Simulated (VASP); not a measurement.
# Hf2Ga (I4/mcm) in VASP: a series of runs

Hf2Ga is run at these levels: PBEsol; tasks: single point.

Program: VASP 6.6.1. These are calculated values, not measurements. Logs are shortened: lines on timing, memory, paths and dates and some standing lists are left out, and cuts for length are marked.

### 1 The cell of the first run

The structure is tetragonal, space group I4/mcm (No. 140). The conventional cell has a = 6.560 Å, b = 6.560 Å, c = 5.211 Å, α = 90.00°, β = 90.00°, γ = 90.00°. Hf (site symmetry m2m) has 4 Ga at 2.81 Å and 11 Hf at 2.86 to 3.51 Å within 3.7 Å. Ga (site symmetry 422) has 2 Ga at 2.61 Å and 8 Hf at 2.81 Å within 3.4 Å.

### 2 Single point, PBEsol

File INCAR:

```
PREC     = Accurate       # precision mode
ENCUT    = 520            # plane-wave cutoff, eV
EDIFF    = 1E-6           # SCF threshold, eV
ISMEAR   = 0              # smearing method
SIGMA    = 0.1            # smearing width, eV
LREAL    = False          # projectors in reciprocal space
LASPH    = True           # aspherical terms in the spheres
NELM     = 60             # most SCF steps
ALGO     = Fast           # electronic algorithm
ISIF     = 2              # what is computed and relaxed
LWAVE    = False          # write WAVECAR
LCHARG   = True           # write CHGCAR
GGA      = PS             # functional
LELF     = True           # ELF
LVHAR    = True         
NBANDS   = 42             # bands
```

File KPOINTS:

```
regular mesh
0
Gamma
  8 8 8
```

File POSCAR:

```
Hf2Ga
1.0
   -3.2799424961      3.2799424961      2.6055006476
    3.2799424961     -3.2799424961      2.6055006476
    3.2799424961      3.2799424961     -2.6055006476
Hf Ga
4 2
Direct
    0.1539563473      0.6539563473      0.8079126947
    0.6539563473      0.8460436527      0.5000000000
    0.8460436527      0.3460436527      0.1920873053
    0.3460436527      0.1539563473      0.5000000000
    0.7500000000      0.7500000000      0.0000000000
    0.2500000000      0.2500000000      0.0000000000
```

Potentials or basis: VASP PAW PBE potentials, release 64 (Hf_pv, Ga_d).

Command:

```
> cat potpaw_PBE.64/Hf_pv/POTCAR potpaw_PBE.64/Ga_d/POTCAR > POTCAR
> mpirun -np 1 vasp_std > vasp.out
```

OUTCAR:

```text
PREC = Accurate
   ENCUT = 520
   EDIFF = 1E-6
   ISMEAR = 0
   LREAL = False
   LASPH = True
   NELM = 60
   ISIF = 2
   GGA = PS

 ion  position               nearest neighbor table
   1  0.154  0.654  0.808-   5 2.81   6 2.81   5 2.81   6 2.81   3 2.86   3 3.16   3 3.16   2 3.30
                             4 3.30   4 3.30   2 3.30   2 3.51   4 3.51   4 3.51   2 3.51
   2  0.654  0.846  0.500-   6 2.81   6 2.81   5 2.81   5 2.81   4 2.86   4 3.16   4 3.16   1 3.30
                             3 3.30   1 3.30   3 3.30   1 3.51   3 3.51   3 3.51   1 3.51
   3  0.846  0.346  0.192-   5 2.81   6 2.81   5 2.81   6 2.81   1 2.86   1 3.16   1 3.16   4 3.30
                             2 3.30   2 3.30   4 3.30   4 3.51   2 3.51   4 3.51   2 3.51
   4  0.346  0.154  0.500-   5 2.81   5 2.81   6 2.81   6 2.81   2 2.86   2 3.16   2 3.16   1 3.30
                             3 3.30   1 3.30   3 3.30   1 3.51   3 3.51   1 3.51   3 3.51
   5  0.750  0.750  0.000-   6 2.61   6 2.61   1 2.81   3 2.81   1 2.81   3 2.81   4 2.81   4 2.81
                             2 2.81   2 2.81
   6  0.250  0.250  0.000-   5 2.61   5 2.61   1 2.81   3 2.81   1 2.81   3 2.81   2 2.81   2 2.81
                             4 2.81   4 2.81

  LATTYP: Found a body centered tetragonal cell.
 ALAT       =     6.5598849922
 C/A-ratio  =     0.7943738802

  Lattice vectors:

 A1 = (  -3.2799424961,   3.2799424961,   2.6055006476)
 A2 = (   3.2799424961,  -3.2799424961,   2.6055006476)
 A3 = (   3.2799424961,   3.2799424961,  -2.6055006476)

Analysis of symmetry for initial positions (statically):
=====================================================================
 Subroutine PRICEL returns:
 Original cell was already a primitive cell.

 Routine SETGRP: Setting up the symmetry group for a
 body centered tetragonal supercell.

 Subroutine GETGRP returns: Found 16 space group operations
 (whereof  8 operations were pure point group operations)
 out of a pool of 16 trial point group operations.

The static configuration has the point symmetry C_4h.
 The point group associated with its full space group is D_4h.

Analysis of symmetry for dynamics (positions and initial velocities):
=====================================================================
 Subroutine PRICEL returns:
 Original cell was already a primitive cell.

 Routine SETGRP: Setting up the symmetry group for a
 body centered tetragonal supercell.

 Subroutine GETGRP returns: Found 16 space group operations
 (whereof  8 operations were pure point group operations)
 out of a pool of 16 trial point group operations.

The dynamic configuration has the point symmetry C_4h.
 The point group associated with its full space group is D_4h.

 Subroutine INISYM returns: Found 16 space group operations
 (whereof  8 operations are pure point group operations),
 and found     1 'primitive' translations

----------------------------------------------------------------------------------------

                                     Primitive cell

  volume of cell :     112.1201

  direct lattice vectors                    reciprocal lattice vectors
    -3.279942496  3.279942496  2.605500648     0.000000000  0.152441697  0.191901699
     3.279942496 -3.279942496  2.605500648     0.152441697  0.000000000  0.191901699
     3.279942496  3.279942496 -2.605500648     0.152441697  0.152441697  0.000000000

  length of vectors
     5.320214204  5.320214204  5.320214204     0.245081074  0.245081074  0.215585115

  position of ions in fractional coordinates (direct lattice)
     0.153956347  0.653956347  0.807912695
     0.653956347  0.846043653  0.500000000
     0.846043653  0.346043653  0.192087305
     0.346043653  0.153956347  0.500000000
     0.750000000  0.750000000  0.000000000
     0.250000000  0.250000000  0.000000000

  ion indices of the primitive-cell ions
   primitive index   ion index
                 1           1
                 2           2
                 3           3
                 4           4
                 5           5
                 6           6

----------------------------------------------------------------------------------------

 KPOINTS: regular mesh

Automatic generation of k-mesh.
 Grid dimensions read from file:
 generate k-points for:    8    8    8

 Generating k-lattice:

  Cartesian coordinates                     Fractional coordinates (reciprocal lattice)
     0.000000000  0.019055212  0.023987712     0.125000000 -0.000000000  0.000000000
     0.019055212  0.000000000  0.023987712    -0.000000000  0.125000000  0.000000000
     0.019055212  0.019055212  0.000000000     0.000000000  0.000000000  0.125000000

  Length of vectors
     0.030635134  0.030635134  0.026948139

  Shift w.r.t. Gamma in fractional coordinates (k-lattice)
     0.000000000  0.000000000  0.000000000

 Subroutine IBZKPT returns following result:
 ===========================================

 Found     59 irreducible k-points:

 Following reciprocal coordinates:
            Coordinates               Weight
  0.000000  0.000000  0.000000      1.000000
  0.125000  0.000000  0.000000      8.000000
  0.250000  0.000000  0.000000      8.000000
  0.375000  0.000000 -0.000000      8.000000
  0.500000  0.000000  0.000000      4.000000
  0.125000  0.125000  0.000000      8.000000
[... 16 lines left out ...]
  0.250000  0.125000  0.125000     16.000000
  0.375000  0.125000  0.125000      8.000000
 [... further k-points ...]
   k-points           NKPTS =     59   k-points in BZ     NKDIM =     59   number of bands    NBANDS=     42
   number of dos      NEDOS =    301   number of ions     NIONS =      6
   total plane-waves  NPLWV =  64000
   dimension x,y,z NGX =    40 NGY =   40 NGZ =   40
   dimension x,y,z NGXF=    80 NGYF=   80 NGZF=   80
   ions per type =               4   2
   NGX,Y,Z   is equivalent  to a cutoff of  12.50, 12.50, 12.50 a.u.
   NGXF,Y,Z  is equivalent  to a cutoff of  25.00, 25.00, 25.00 a.u.
 SYSTEM =  unknown system
   PREC   = accura    normal or accurate (medium, high low for compatibility)
   ISTART =      0    job   : 0-new  1-cont  2-samecut
   ICHARG =      2    charge: 1-file 2-atom 10-const
   ISPIN  =      1    spin polarized calculation?
   LNONCOLLINEAR =      F non collinear calculations
   LSORBIT =      F    spin-orbit coupling
   LASPH  =      T    aspherical Exc in radial PAW
   ENCUT  =  520.0 eV  38.22 Ry    6.18 a.u.   9.89  9.89  9.89*2*pi/ulx,y,z
   NELM   =     60;   NELMIN=  2; NELMDL= -5     # of ELM steps
   EDIFF  = 0.1E-05   stopping-criterion for ELM
   LREAL  =      F    real-space projection
   EDIFFG = 0.1E-04   stopping-criterion for IOM
   NSW    =      0    number of steps for IOM
   IBRION =     -1    ionic relax: 0-MD 1-quasi-New 2-CG
   NFREE  =      0    steps in history (QN), initial steepest desc. (CG)
   ISIF   =      2    stress and relaxation
   ISYM   =      2    0-nonsym 1-usesym 2-fastsym
   POTIM  = 0.5000    time-step for ionic-motion
   TEBEG  =    0.0;   TEEND  =   0.0 temperature during run
   PSTRESS=    0.0 pullay stress
   NELECT =      66.0000    total number of electrons
   NUPDOWN=      -1.0000    fix difference up-down
   EMIN   =  10.00;   EMAX   =-10.00  energy-range for DOS
   EFERMI =   0.00;   METHOD = LEGACY
   ISMEAR =     0;   SIGMA  =   0.10  broadening in eV -4-tet -1-fermi 0-gaus
   EFERMI_NEDOS =   21; number of points for ismear=-14 and -15
   IALGO  =     68    algorithm
   IMIX   =      4    mixing-type and parameters
     AMIX     =   0.40;   BMIX     =  1.00
     AMIX_MAG =   1.60;   BMIX_MAG =  1.00
  volume/ion in A,a.u.               =      18.69       126.10
  Fermi-wavevector in a.u.,A,eV,Ry     =   1.372024  2.592749 25.612272  1.882449
  Thomas-Fermi vector in A             =   2.497668
   LORBIT       =      0    0 simple, 1 ext, 2 COOP (PROOUT), +10 PAW based schemes
   GGA     = PS    functional components
   LHFCALC =     F    Hartree Fock is set to
   AEXX    =    0.0000 exact exchange contribution
   IVDW    =     0    specifies the selected vdW correction
   LEPSILON=     F    determine dielectric tensor
   LRPA    =     F    only Hartree local field effects (RPA)
 non-spin polarized calculation
 RMM-DIIS sequential band-by-band and
 Gauss-broadening in eV      SIGMA  =   0.10
  energy-cutoff  :      520.00
  volume of cell :      112.12
 maximum number of plane-waves:      3054
   NGX = 19   NGY = 19   NGZ = 19

 number of electron      66.0000009 magnetization

 Free energy of the ion-electron system (eV)
  ---------------------------------------------------
  ext. energy  EPLUGINS =         0.00000000
  ---------------------------------------------------
  free energy    TOTEN  =       -51.33362793 eV

  energy without entropy =      -51.30859685  energy(sigma->0) =      -51.32111239

 E-fermi :   5.1817     XC(G=0): -11.9431

 val. band max:        5.1752624752   @ k =  -0.2500   0.5000   0.1250
 cond. band min:       5.1835878849   @ k =   0.2500   0.2500   0.1250
 fundamental gap:      0.0083254097
 Fermi energy:         5.1816942939

 k-point     1 :       0.0000    0.0000    0.0000
  band No.  band energies     occupation
      1     -25.0208      2.00000
      2     -25.0187      2.00000
      3     -24.8211      2.00000
      4     -24.8211      2.00000
      5     -24.7705      2.00000
      6     -24.7705      2.00000
[... 34 lines left out ...]
     41       9.0574      0.00000
     42       9.6019      0.00000

 k-point     2 :       0.1250    0.0000    0.0000
  band No.  band energies     occupation
      1     -25.0362      2.00000
      2     -25.0158      2.00000
      3     -24.8492      2.00000
      4     -24.8416      2.00000
      5     -24.7522      2.00000
      6     -24.7325      2.00000
[... 34 lines left out ...]
     41       9.0930      0.00000
     42      10.5304      0.00000

 k-point     3 :       0.2500    0.0000    0.0000
  band No.  band energies     occupation
      1     -25.0608      2.00000
      2     -25.0230      2.00000
      3     -24.8725      2.00000
      4     -24.8345      2.00000
      5     -24.7193      2.00000
      6     -24.7003      2.00000
[... 34 lines left out ...]
     41       9.3069      0.00000
     42       9.6916      0.00000

 k-point     4 :       0.3750    0.0000   -0.0000
  band No.  band energies     occupation
      1     -25.0704      2.00000
      2     -25.0442      2.00000
      3     -24.8586      2.00000
      4     -24.8034      2.00000
      5     -24.7172      2.00000
      6     -24.6950      2.00000
[... 844 lines left out ...]
     41       9.9505      0.00000
     42      10.1974      0.00000

 k-point    23 :       0.2500    0.1250    0.1250
  band No.  band energies     occupation
      1     -25.0579      2.00000
      2     -25.0387      2.00000
      3     -24.8716      2.00000
      4     -24.7981      2.00000
      5     -24.7158      2.00000
      6     -24.7125      2.00000
[... 34 lines left out ...]
     41       9.6039      0.00000
     42      10.1362      0.00000

 k-point    24 :       0.3750    0.1250    0.1250
  band No.  band energies     occupation
      1     -25.0505      2.00000
      2     -25.0505      2.00000
      3     -24.8403      2.00000
      4     -24.8403      2.00000
      5     -24.7098      2.00000
      6     -24.7098      2.00000
[... 34 lines left out ...]
     41       9.4682      0.00000
     42       9.5045      0.00000

 [... further k-points ...]

------------------------ aborting loop because EDIFF is reached ----------------------------------------

  FORCE on cell =-STRESS in cart. coord.  units (eV):
  Direction    XX          YY          ZZ          XY          YZ          ZX
  --------------------------------------------------------------------------------------
  -------------------------------------------------------------------------------------
  Total        1.8199538      1.8199538      1.9287273      0.0000000      0.0000000      0.0000000
  in kB       26.0068240     26.0068240     27.5611779      0.0000000      0.0000000      0.0000000
  external PRESSURE =      26.5249420 kB  Pullay stress =       0.0000000 kB

 VOLUME and BASIS-vectors are now :
 -----------------------------------------------------------------------------
  energy-cutoff  :      520.00
  volume of cell :      112.12
      direct lattice vectors                 reciprocal lattice vectors
    -3.279942496  3.279942496  2.605500648     0.000000000  0.152441697  0.191901699
     3.279942496 -3.279942496  2.605500648     0.152441697  0.000000000  0.191901699
     3.279942496  3.279942496 -2.605500648     0.152441697  0.152441697  0.000000000

 POSITION                                       TOTAL-FORCE (eV/Angst)
 -----------------------------------------------------------------------------------
      4.28988      1.00994     -0.00000        -0.008478     -0.008478      0.000000
      2.27001      1.00994      2.60550         0.008478     -0.008478     -0.000000
     -1.00994      2.27001      2.60550         0.008478      0.008478     -0.000000
      1.00994      2.27001      0.00000        -0.008478      0.008478     -0.000000
      0.00000      0.00000      3.90825        -0.000000     -0.000000     -0.000000
      0.00000      0.00000      1.30275        -0.000000     -0.000000     -0.000000
 -----------------------------------------------------------------------------------
    total drift:                               -0.000000     -0.000000      0.000000

  FREE ENERGIE OF THE ION-ELECTRON SYSTEM (eV)
  ---------------------------------------------------
  free  energy   TOTEN  =       -51.3336279288 eV

  energy  without entropy=      -51.3085968496  energy(sigma->0) =      -51.32111239
```

Run time: 2.8 min. Hardware: 1 thread of Intel Xeon 6975P-C (Granite Rapids), shared host; peak memory 0.39 GiB.

Results:

* Free energy: -51.3336 eV
* Pressure: 2.7 GPa
* Largest force: 0.012 eV/Å
* Band gap on the k mesh: zero (bands 33 and 34 overlap by 1.00 eV)

Forces in eV/Å, atoms in the order of the input:
```
Hf  -0.008 -0.008  0.000
Hf   0.008 -0.008  0.000
Hf   0.008  0.008  0.000
Hf  -0.008  0.008  0.000
Ga   0.000  0.000  0.000
Ga   0.000  0.000  0.000
```

Stress tensor (GPa, compression positive):
```
2.60 0.00 0.00
0.00 2.60 0.00
0.00 0.00 2.76
```

Levels at points of the mesh, in eV from the Fermi level:
| k point | band 31 | band 32 | band 33 | band 34 | band 35 | band 36 |
| --- | --- | --- | --- | --- | --- | --- |
| (0.00, 0.00, 0.00) | -0.90 | -0.53 | -0.53 | -0.52 | 1.94 | 2.35 |
| (0.50, 0.00, 0.00) | -0.34 | -0.34 | 0.37 | 0.37 | 0.64 | 0.64 |
| (0.50, 0.50, 0.00) | -1.06 | -0.77 | -0.06 | 0.15 | 1.80 | 1.92 |
| (0.50, 0.50, 0.50) | -0.38 | -0.33 | 0.22 | 0.75 | 1.04 | 1.04 |

Caveat: the PAW data sets were made with another functional, which shifts forces and pressure a little; spin-orbit coupling is left out, which moves the levels of the heavy elements.

(Part 1 of 2 ends here.)
